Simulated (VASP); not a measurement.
# Lattice of Sr3Ru2O7 across functionals and dispersion corrections, part 2 of 4

How close do the usual functionals, with and without dispersion, come to the cell of Sr3Ru2O7? The start is a cell from a database of measured crystal structures.

VASP 6.6.1, plane waves and PAW; the level of theory is named at each step.

Still holding for the runs below: This run has no spin polarisation, although Ru can carry a moment.

So far. Step 2 (Relaxation with LDA): It ends with a largest force of 0.008 eV/Å and a pressure of -0.01 GPa. The volume lies -4.1 % from that of the database's start, which holds the thermal and zero-point expansion of its experiment. LDA is known to overbind. The conventional cell has a = 3.819 and c = 20.459 Å.

## 3. Relaxation with PBEsol

This step: PBEsol, no spin polarisation; plane waves and PAW (Sr_sv, Ru_pv, O) (VASP 6.6.1).

PBEsol restores the gradient expansion of exchange and is tuned for the cells of solids.

Contents of INCAR:

```
SYSTEM = Sr3Ru2O7
PREC = Accurate
ENCUT = 560
EDIFF = 1E-06
NELM = 100
ISMEAR = -1
SIGMA = 0.05
LREAL = .FALSE.
ALGO = Normal
GGA = PS
NBANDS = 62
LASPH = .TRUE.
LORBIT = 11
LWAVE = .FALSE.
LCHARG = .FALSE.
KPAR = 8
IBRION = 2
NSW = 60
ISIF = 3
EDIFFG = -0.01
```

Contents of POSCAR:

```
Sr3Ru2O7
1.0
    0.0000000000     -3.8903000000      0.0000000000
   -3.8903000000      0.0000000000      0.0000000000
    1.9451500000     -1.9451500000    -10.2759950000
Sr Ru O
3 2 7
Direct
    0.5000000000      0.5000000000      0.0000000000
    0.3144000000      0.6856000000      0.3712000000
    0.6856000000      0.3144000000      0.6288000000
    0.0972000000      0.9028000000      0.8056000000
    0.9028000000      0.0972000000      0.1944000000
    0.0000000000      0.0000000000      0.0000000000
    0.1952000000      0.8048000000      0.6096000000
    0.8048000000      0.1952000000      0.3904000000
    0.5961000000      0.9039000000      0.8078000000
    0.0961000000      0.4039000000      0.8078000000
    0.4039000000      0.0961000000      0.1922000000
    0.9039000000      0.5961000000      0.1922000000
```

Contents of KPOINTS:

```
Automatic mesh
0
Gamma
5 5 5
0 0 0
```

PAW data sets: Sr_sv, Ru_pv and O (PBE family, release 64).

On the command line:

```sh
$ mpirun -np 8 vasp_std
```

The program printed:

```text
[banner, memory and clock lines left out]
running    8 mpi-ranks, on    1 nodes
 distrk:  each k-point on    1 cores,    8 groups
 distr:  one band on    1 cores,    1 groups

 POSCAR found type information on POSCAR SrRuO
 POSCAR found :  3 types and      12 ions
 [... a notice as in an earlier step ...]

 [... a notice as in an earlier step ...]

 LDA part: xc-table for (Slater+PW92), standard interpolation
 POSCAR, INCAR and KPOINTS ok, starting setup
 FFT: planning ... GRIDC
 FFT: planning ... GRID_SOFT
 FFT: planning ... GRID
 WAVECAR not read
 entering main loop
       N       E                     dE             d eps       ncg     rms          rms(c)
DAV:   1     0.901041965789E+03    0.90104E+03   -0.58847E+04  2232   0.172E+03
DAV:   2    -0.295406369644E+02   -0.93058E+03   -0.89653E+03  2484   0.438E+02
DAV:   3    -0.100478643508E+03   -0.70938E+02   -0.70238E+02  3212   0.113E+02
DAV:   4    -0.102340122499E+03   -0.18615E+01   -0.18561E+01  3104   0.160E+01
DAV:   5    -0.102396484241E+03   -0.56362E-01   -0.56326E-01  3178   0.221E+00    0.591E+01
DAV:   6    -0.883749927122E+02    0.14021E+02   -0.92648E+01  2406   0.470E+01    0.292E+01
DAV:   7    -0.874992650744E+02    0.87573E+00   -0.23350E+01  2506   0.298E+01    0.224E+01
DAV:   8    -0.867593563571E+02    0.73991E+00   -0.37949E+00  2486   0.126E+01    0.412E+00
DAV:   9    -0.867155534483E+02    0.43803E-01   -0.49948E-01  2816   0.348E+00    0.940E-01
DAV:  10    -0.867187990839E+02   -0.32456E-02   -0.35683E-02  3160   0.703E-01    0.689E-01
DAV:  11    -0.867193830815E+02   -0.58400E-03   -0.74794E-03  2944   0.441E-01    0.218E-01
DAV:  12    -0.867190022090E+02    0.38087E-03   -0.15160E-03  2740   0.250E-01    0.458E-02
DAV:  13    -0.867190092405E+02   -0.70315E-05   -0.27474E-04  2632   0.694E-02    0.343E-02
DAV:  14    -0.867190121588E+02   -0.29182E-05   -0.42794E-05  3266   0.314E-02    0.191E-02
DAV:  15    -0.867190169514E+02   -0.47926E-05   -0.10006E-05  2536   0.149E-02    0.754E-03
DAV:  16    -0.867190167943E+02    0.15704E-06   -0.32320E-06  2076   0.818E-03
   1 F= -.86719017E+02 E0= -.86664337E+02  d E =-.867190E+02
 curvature:   0.00 expect dE= 0.000E+00 dE for cont linesearch  0.000E+00
 trial: gam= 0.00000 g(F)=  0.189E-01 g(S)=  0.927E-01 ort = 0.000E+00 (trialstep = 0.100E+01)
 search vector abs. value=  0.112E+00
 bond charge predicted
       N       E                     dE             d eps       ncg     rms          rms(c)
DAV:   1    -0.874094315939E+02   -0.69041E+00   -0.24089E+01  2256   0.286E+01    0.812E+00
DAV:   2    -0.868443259934E+02    0.56511E+00   -0.19116E+00  2414   0.792E+00    0.221E+00
DAV:   3    -0.867752119758E+02    0.69114E-01   -0.25005E-01  2712   0.236E+00    0.125E+00
DAV:   4    -0.867612271158E+02    0.13985E-01   -0.49918E-02  3012   0.139E+00    0.739E-01
DAV:   5    -0.867601806884E+02    0.10464E-02   -0.10630E-02  3582   0.443E-01    0.632E-01
DAV:   6    -0.867607940304E+02   -0.61334E-03   -0.29630E-03  3246   0.214E-01    0.288E-01
DAV:   7    -0.867610616594E+02   -0.26763E-03   -0.10173E-03  3530   0.132E-01    0.437E-02
DAV:   8    -0.867610676827E+02   -0.60233E-05   -0.15242E-04  2870   0.524E-02    0.262E-02
DAV:   9    -0.867610743077E+02   -0.66250E-05   -0.25969E-05  3432   0.200E-02    0.101E-02
DAV:  10    -0.867610745640E+02   -0.25632E-06   -0.20752E-06  1882   0.677E-03
   2 F= -.86761075E+02 E0= -.86710241E+02  d E =-.420578E-01
[... from here on, the cycles between the ionic steps are left out ...]
   3 F= -.86764758E+02 E0= -.86713880E+02  d E =-.457417E-01
   4 F= -.86775034E+02 E0= -.86722738E+02  d E =-.102752E-01
   5 F= -.86775107E+02 E0= -.86722951E+02  d E =-.103482E-01
   6 F= -.86779028E+02 E0= -.86726932E+02  d E =-.392153E-02
   7 F= -.86781716E+02 E0= -.86729684E+02  d E =-.660922E-02
   8 F= -.86783907E+02 E0= -.86732112E+02  d E =-.219139E-02
   9 F= -.86784063E+02 E0= -.86732356E+02  d E =-.234738E-02
  10 F= -.86784065E+02 E0= -.86732348E+02  d E =-.234912E-02
  11 F= -.86784186E+02 E0= -.86732398E+02  d E =-.121147E-03
  12 F= -.86784196E+02 E0= -.86732359E+02  d E =-.130984E-03
  13 F= -.86784197E+02 E0= -.86732374E+02  d E =-.132211E-03
 curvature:  -0.83 expect dE=-0.106E-03 dE for cont linesearch -0.603E-07
 trial: gam= 0.42304 g(F)=  0.102E-03 g(S)=  0.250E-04 ort =-0.591E-05 (trialstep = 0.731E+00)
 search vector abs. value=  0.208E-03
 bond charge predicted
       N       E                     dE             d eps       ncg     rms          rms(c)
DAV:   1    -0.867841099620E+02    0.87816E-04   -0.31786E-02  2418   0.125E+00    0.942E-02
DAV:   2    -0.867842508766E+02   -0.14091E-03   -0.21277E-03  2424   0.202E-01    0.359E-02
DAV:   3    -0.867842436736E+02    0.72031E-05   -0.50627E-05  2898   0.341E-02    0.209E-02
DAV:   4    -0.867842413937E+02    0.22799E-05   -0.15084E-05  2736   0.197E-02    0.105E-02
DAV:   5    -0.867842415371E+02   -0.14345E-06   -0.29581E-06  2038   0.959E-03
  14 F= -.86784242E+02 E0= -.86732402E+02  d E =-.442718E-04
 trial-energy change:   -0.000044  1 .order   -0.000045   -0.000091    0.000001
 step:   0.7195(harm=  0.7195)  dis= 0.00122  next Energy=   -86.784242 (dE=-0.449E-04)
 reached required accuracy - stopping structural energy minimisation
```

The job ended after 8.9 min (8 MPI ranks of AMD EPYC 7R43, shared host; peak memory 3.1 GiB; 69 min of CPU time).

OUTCAR, selected parts (step 3):

```text
The static configuration has the point symmetry D_4h.

 Found     18 irreducible k-points:

   NELECT =     100.0000    total number of electrons

 E-fermi :   5.6252

 k-point     1 :       0.0000    0.0000    0.0000
  band No.  band energies     occupation
    ...
     48       3.2710      2.00000
     49       4.0463      2.00000
     50       4.0463      2.00000
     51       5.2321      1.99923
     52       5.2321      1.99923
     53       5.8439      0.02488
     54       5.8487      0.02266
     55       6.5122      0.00000
     56       8.1960      0.00000
     57       8.5998      0.00000
    ...

 k-point     2 :       0.2000    0.0000    0.0000
  band No.  band energies     occupation
    ...
     48       4.1633      2.00000
     49       4.1968      2.00000
     50       4.4672      2.00000
     51       5.1616      1.99981
     52       5.1817      1.99972
     53       6.3699      0.00000
     54       6.7857      0.00000
     55       7.6048      0.00000
     56       8.9699      0.00000
     57       9.1873      0.00000
    ...

  Total       -0.0148241     -0.0148241     -0.0181450      0.0000000      0.0000000      0.0000000
  in kB       -0.1549359     -0.1549359     -0.1896445      0.0000000      0.0000000      0.0000000
  external PRESSURE =      -0.1665054 kB  Pullay stress =       0.0000000 kB

  energy-cutoff  :      560.00
  volume of cell :      153.29
      direct lattice vectors                 reciprocal lattice vectors
    -0.000000000 -3.850467099 -0.000000000     0.000000000 -0.259708751  0.048358152
    -3.850467099  0.000000000  0.000000000    -0.259708751  0.000000000 -0.048358152
     1.925233549 -1.925233549-10.339518295    -0.000000000  0.000000000 -0.096716305

 POSITION                                       TOTAL-FORCE (eV/Angst)
 -----------------------------------------------------------------------------------
     -1.92523     -1.92523     -0.00000         0.000000      0.000000     -0.000000
     -1.92523     -1.92523     -3.84697         0.000000     -0.000000     -0.000096
      0.00000     -3.85047     -6.49255        -0.000000      0.000000      0.000096
     -1.92523     -1.92523     -8.29463         0.000000     -0.000000     -0.005135
      0.00000     -3.85047     -2.04489        -0.000000      0.000000      0.005135
     -0.00000     -3.85047     -0.00000         0.000000      0.000000     -0.000000
     -1.92523     -1.92523     -6.27002         0.000000     -0.000000     -0.000307
      0.00000     -3.85047     -4.06950        -0.000000      0.000000      0.000307
     -1.92523     -3.85047     -8.31513         0.000000      0.000000      0.003793
      0.00000     -1.92523     -8.31513         0.000000      0.000000      0.003793
      0.00000     -1.92523     -2.02438         0.000000      0.000000     -0.003793
     -1.92523     -3.85047     -2.02438         0.000000      0.000000     -0.003793
 -----------------------------------------------------------------------------------
    total drift:                               -0.000000      0.000000      0.000000

  FREE ENERGIE OF THE ION-ELECTRON SYSTEM (eV)
  ---------------------------------------------------
  free  energy   TOTEN  =       -86.7842415371 eV

  energy  without entropy=      -86.6805623758  energy(sigma->0) =      -86.73240196

 total charge
# of ion       s       p       d       tot
------------------------------------------
    1        1.995   5.753   0.203   7.951
    2        2.003   5.768   0.244   8.014
    3        2.003   5.768   0.244   8.014
    4        0.355   6.399   5.818  12.571
    5        0.355   6.399   5.818  12.571
    6        1.542   3.447   0.000   4.989
    7        1.549   3.403   0.000   4.952
    8        1.549   3.403   0.000   4.952
    9        1.549   3.474   0.000   5.023
   10        1.549   3.474   0.000   5.023
   11        1.549   3.474   0.000   5.023
   12        1.549   3.474   0.000   5.023
--------------------------------------------------
tot         17.547  54.232  12.326  84.105

[... 8 parts as in an earlier step ...]

[... 5 further parts left out ...]
```

CONTCAR:

```
Sr3Ru2O7
   1.00000000000000
    -0.0000000000000000   -3.8504670988033047   -0.0000000000000000
    -3.8504670988033047    0.0000000000000000    0.0000000000000000
     1.9252335494016524   -1.9252335494016524  -10.3395182953339297
  Sr              Ru              O
     3     2     7
Direct
     0.5000000000000000    0.5000000000000000    0.0000000000000000
     0.3139676607603588    0.6860323392396414    0.3720646784792824
     0.6860323392396414    0.3139676607603588    0.6279353215207175
     0.0988871419007550    0.9011128580992451    0.8022257161984898
     0.9011128580992451    0.0988871419007550    0.1977742838015101
     1.0000000000000000    0.0000000000000000    0.0000000000000000
     0.1967935615269891    0.8032064384730110    0.6064128769460219
     0.8032064384730110    0.1967935615269891    0.3935871230539781
     0.5978954736228845    0.9021045263771155    0.8042090527542308
     0.0978954736228845    0.4021045263771154    0.8042090527542308
     0.4021045263771154    0.0978954736228845    0.1957909472457691
     0.9021045263771155    0.5978954736228845    0.1957909472457691
```

The PAW data sets were made with PBE, which is usual practice but a small mismatch for other functionals.

Step by step:

```csv
step,energy less that of the first step (eV),largest force (eV/Å),pressure (GPa),volume (Å³)
1,0.0000,0.2919,-2.07,155.52
2,-0.0421,0.1869,1.95,151.78
3,-0.0457,0.2131,1.03,152.56
4,-0.0560,0.1127,-0.16,153.52
5,-0.0561,0.1121,-0.07,153.45
6,-0.0600,0.0990,-0.19,153.51
7,-0.0627,0.1420,-0.32,153.61
8,-0.0649,0.0283,-0.01,153.29
9,-0.0650,0.0248,0.11,153.17
10,-0.0650,0.0218,0.11,153.18
11,-0.0652,0.0252,0.00,153.27
12,-0.0652,0.0275,-0.07,153.33
13,-0.0652,0.0271,-0.05,153.31
14,-0.0652,0.0051,-0.02,153.29
```

```csv
"conventional cell, symmetrised",before,after,change
a (Å),3.890,3.850,-1.0 %
b (Å),3.890,3.850,-1.0 %
c (Å),20.552,20.679,+0.6 %
volume (Å³/atom),12.96,12.77,-1.4 %
```

The atoms that moved most (Å, as changes of fractional coordinates times the final cell):

```csv
atom,dx,dy,dz,length
O10,0.000,0.000,0.037,0.037
O9,0.000,0.000,0.037,0.037
O12,0.000,0.000,-0.037,0.037
O11,0.000,0.000,-0.037,0.037
Ru5,0.000,0.000,-0.035,0.035
Ru4,0.000,0.000,0.035,0.035
O8,0.000,0.000,-0.033,0.033
O7,0.000,0.000,0.033,0.033
```

Final coordinates:

```xyz
12
Lattice="0.0000 -3.8505 0.0000 -3.8505 0.0000 0.0000 1.9252 -1.9252 -10.3395" Properties=species:S:1:pos:R:3 pbc="T T T"
Sr   -1.9252   -1.9252    0.0000
Sr   -1.9252   -1.9252   -3.8470
Sr    0.0000   -3.8505   -6.4925
Ru   -1.9252   -1.9252   -8.2946
Ru    0.0000   -3.8505   -2.0449
O     0.0000    0.0000    0.0000
O    -1.9252   -1.9252   -6.2700
O     0.0000   -3.8505   -4.0695
O    -1.9252   -3.8505   -8.3151
O     0.0000   -1.9252   -8.3151
O     0.0000   -1.9252   -2.0244
O    -1.9252   -3.8505   -2.0244
```

This step gave:

```
free energy (TOTEN)             : -86.7842 eV
energy at zero smearing         : -86.7324 eV
Fermi energy                    : 5.625 eV
pressure                        : -0.01665 GPa
SCF cycles over all ionic steps : 104
```

It ends at 12.77 Å³/atom, -1.4 % from the start, with -0.02 GPa left. The conventional cell has a = 3.850 and c = 20.679 Å.

## 4. Relaxation with r2SCAN

This step: r2SCAN, no spin polarisation; plane waves and PAW (Sr_sv, Ru_pv, O) (VASP 6.6.1).

r2SCAN adds the kinetic-energy density, costs more than a GGA and is run with LASPH.

Changes to INCAR since step 3:

```diff
@@ -9,5 +9,5 @@
 ALGO = Normal
-GGA = PS
+METAGGA = R2SCAN
+LASPH = .TRUE.
 NBANDS = 62
-LASPH = .TRUE.
 LORBIT = 11
```

POSCAR is that of step 3.

KPOINTS is that of step 3.

On the command line:

```sh
$ mpirun -np 8 vasp_std
```

The program printed:

```text
[banner, memory and clock lines left out]
running    8 mpi-ranks, on    1 nodes
[...]
[... a notice as in an earlier step ...]

 [... a notice as in an earlier step ...]

 LDA part: xc-table for (None), standard interpolation
 POSCAR, INCAR and KPOINTS ok, starting setup
[...]
entering main loop
       N       E                     dE             d eps       ncg     rms          rms(c)
DAV:   1     0.822359607659E+03    0.82236E+03   -0.60181E+04  2232   0.176E+03
DAV:   2    -0.137894244311E+03   -0.96025E+03   -0.92575E+03  2476   0.451E+02
DAV:   3    -0.212909894158E+03   -0.75016E+02   -0.74266E+02  3228   0.117E+02
DAV:   4    -0.215221113540E+03   -0.23112E+01   -0.22960E+01  3296   0.171E+01
[...]
DAV:  13    -0.164207503989E+03   -0.18942E-04   -0.25338E-04  2984   0.678E-02    0.200E-02
DAV:  14    -0.164207500568E+03    0.34211E-05   -0.22042E-05  2906   0.245E-02    0.984E-03
DAV:  15    -0.164207500656E+03   -0.87834E-07   -0.42260E-06  2410   0.973E-03
   1 F= -.16420750E+03 E0= -.16415569E+03  d E =-.164208E+03
[... from here on, the cycles between the ionic steps are left out ...]
   2 F= -.16424567E+03 E0= -.16419432E+03  d E =-.381672E-01
   3 F= -.16424680E+03 E0= -.16419586E+03  d E =-.392986E-01
   4 F= -.16425332E+03 E0= -.16420196E+03  d E =-.652543E-02
   5 F= -.16425396E+03 E0= -.16420275E+03  d E =-.716510E-02
   6 F= -.16425744E+03 E0= -.16420632E+03  d E =-.347631E-02
   7 F= -.16426135E+03 E0= -.16421047E+03  d E =-.738730E-02
   8 F= -.16426138E+03 E0= -.16421049E+03  d E =-.741876E-02
   9 F= -.16426168E+03 E0= -.16421045E+03  d E =-.293005E-03
  10 F= -.16426175E+03 E0= -.16421063E+03  d E =-.363500E-03
  11 F= -.16426184E+03 E0= -.16421066E+03  d E =-.982150E-04
  12 F= -.16426189E+03 E0= -.16421073E+03  d E =-.143067E-03
[...]
reached required accuracy - stopping structural energy minimisation
```

The job ended after 31 min (8 MPI ranks; peak memory 3.2 GiB; 4 h of CPU time).

From OUTCAR (step 4):

```text
  Total        0.0256694      0.0256694     -0.0543522      0.0000000     -0.0000000     -0.0000000
  in kB        0.2630065      0.2630065     -0.5568889      0.0000000     -0.0000000     -0.0000000
  external PRESSURE =      -0.0102919 kB  Pullay stress =       0.0000000 kB

 POSITION                                       TOTAL-FORCE (eV/Angst)
 -----------------------------------------------------------------------------------
     -1.93708     -1.93708     -0.00000        -0.000000      0.000000     -0.000000
     -1.93708     -1.93708     -3.87300        -0.000000      0.000000      0.001124
      0.00000     -3.87416     -6.54547         0.000000     -0.000000     -0.001124
     -1.93708     -1.93708     -8.36072         0.000000     -0.000000     -0.004366
      0.00000     -3.87416     -2.05776        -0.000000      0.000000      0.004366
     -0.00000     -0.00000     -0.00000        -0.000000     -0.000000     -0.000000
     -1.93708     -1.93708     -6.32337         0.000000     -0.000000      0.003885
      0.00000     -3.87416     -4.09511        -0.000000      0.000000     -0.003885
     -1.93708     -3.87416     -8.38018        -0.000000      0.000000      0.002280
      0.00000     -1.93708     -8.38018        -0.000000      0.000000      0.002280
      0.00000     -1.93708     -2.03830         0.000000     -0.000000     -0.002280
     -1.93708     -3.87416     -2.03830         0.000000     -0.000000     -0.002280
 -----------------------------------------------------------------------------------
    total drift:                                0.000000     -0.000000     -0.000000

  FREE ENERGIE OF THE ION-ELECTRON SYSTEM (eV)
  ---------------------------------------------------
  free  energy   TOTEN  =      -164.2618896944 eV

  energy  without entropy=     -164.1595648616  energy(sigma->0) =     -164.21072728

[... 2 parts as in an earlier step ...]

[... 2 further parts left out ...]
[key lines of the parts left out:]
E-fermi :   5.3176
```

The steps of the relaxation:

```csv
step,energy less that of the first step (eV),largest force (eV/Å),pressure (GPa),volume (Å³)
1,0.0000,0.4130,1.18,155.52
2,-0.0382,0.1499,-1.36,157.66
3,-0.0393,0.1650,-1.00,157.34
4,-0.0458,0.1223,0.55,155.96
5,-0.0465,0.1233,0.18,156.28
6,-0.0499,0.0895,0.15,156.30
7,-0.0539,0.0744,0.10,156.35
8,-0.0539,0.0702,0.10,156.35
9,-0.0542,0.0096,-0.27,156.62
10,-0.0542,0.0179,-0.15,156.54
11,-0.0543,0.0174,0.09,156.28
12,-0.0544,0.0044,0.00,156.37
```

```csv
"conventional cell, symmetrised",before,after,change
a (Å),3.890,3.874,-0.4 %
b (Å),3.890,3.874,-0.4 %
c (Å),20.552,20.837,+1.4 %
volume (Å³/atom),12.96,13.03,+0.5 %
```

The atoms that moved most (Å, as changes of fractional coordinates times the final cell):

```csv
atom,dx,dy,dz,length
O11,0.000,0.000,-0.036,0.036
O12,0.000,0.000,-0.036,0.036
O9,0.000,0.000,0.036,0.036
O10,0.000,0.000,0.036,0.036
Ru5,0.000,0.000,-0.032,0.032
Ru4,0.000,0.000,0.032,0.032
O7,0.000,0.000,0.028,0.028
O8,0.000,0.000,-0.028,0.028
```

The relaxed structure:

```cif
data_structure
_symmetry_space_group_name_H-M 'P 1'
_symmetry_Int_Tables_number 1
_cell_length_a 3.8742
_cell_length_b 3.8742
_cell_length_c 10.7726
_cell_angle_alpha 100.359
_cell_angle_beta 79.641
_cell_angle_gamma 90.000
_cell_volume 156.37
loop_
_atom_site_label
_atom_site_type_symbol
_atom_site_fract_x
_atom_site_fract_y
_atom_site_fract_z
_atom_site_occupancy
Sr1 Sr 0.50000 0.50000 0.00000 1
Sr2 Sr 0.31413 0.68587 0.37174 1
Sr3 Sr 0.68587 0.31413 0.62826 1
Ru4 Ru 0.09876 0.90124 0.80249 1
Ru5 Ru 0.90124 0.09876 0.19751 1
O6 O 0.00000 0.00000 0.00000 1
O7 O 0.19653 0.80347 0.60694 1
O8 O 0.80347 0.19653 0.39306 1
O9 O 0.59782 0.90218 0.80436 1
O10 O 0.09782 0.40218 0.80436 1
O11 O 0.40218 0.09782 0.19564 1
O12 O 0.90218 0.59782 0.19564 1
```

It ends at 13.03 Å³/atom, +0.5 % from the start, with 0.00 GPa left. The conventional cell has a = 3.874 and c = 20.837 Å.

(Part 2 of 4 ends here.)

[Lines on the potential files, build, host, timing and source positions are cut from VASP's logs without a mark.]

[Logs are printed without paths, hosts, clocks, repeated set-up lines and the standing remarks that a program may print on its own settings, such as how far it seeks lower states.]

[Hosts, paths, dates, database ids (printed as entryN), source tags and the programs' standing remarks are cut or masked in the printed files.]

[A measured line is paired with the nearest computed mode of its activity, which favours agreement.]

[In band tables of VASP the shares of atoms and orbitals are scaled to a sum of 1 inside the atoms' spheres.]
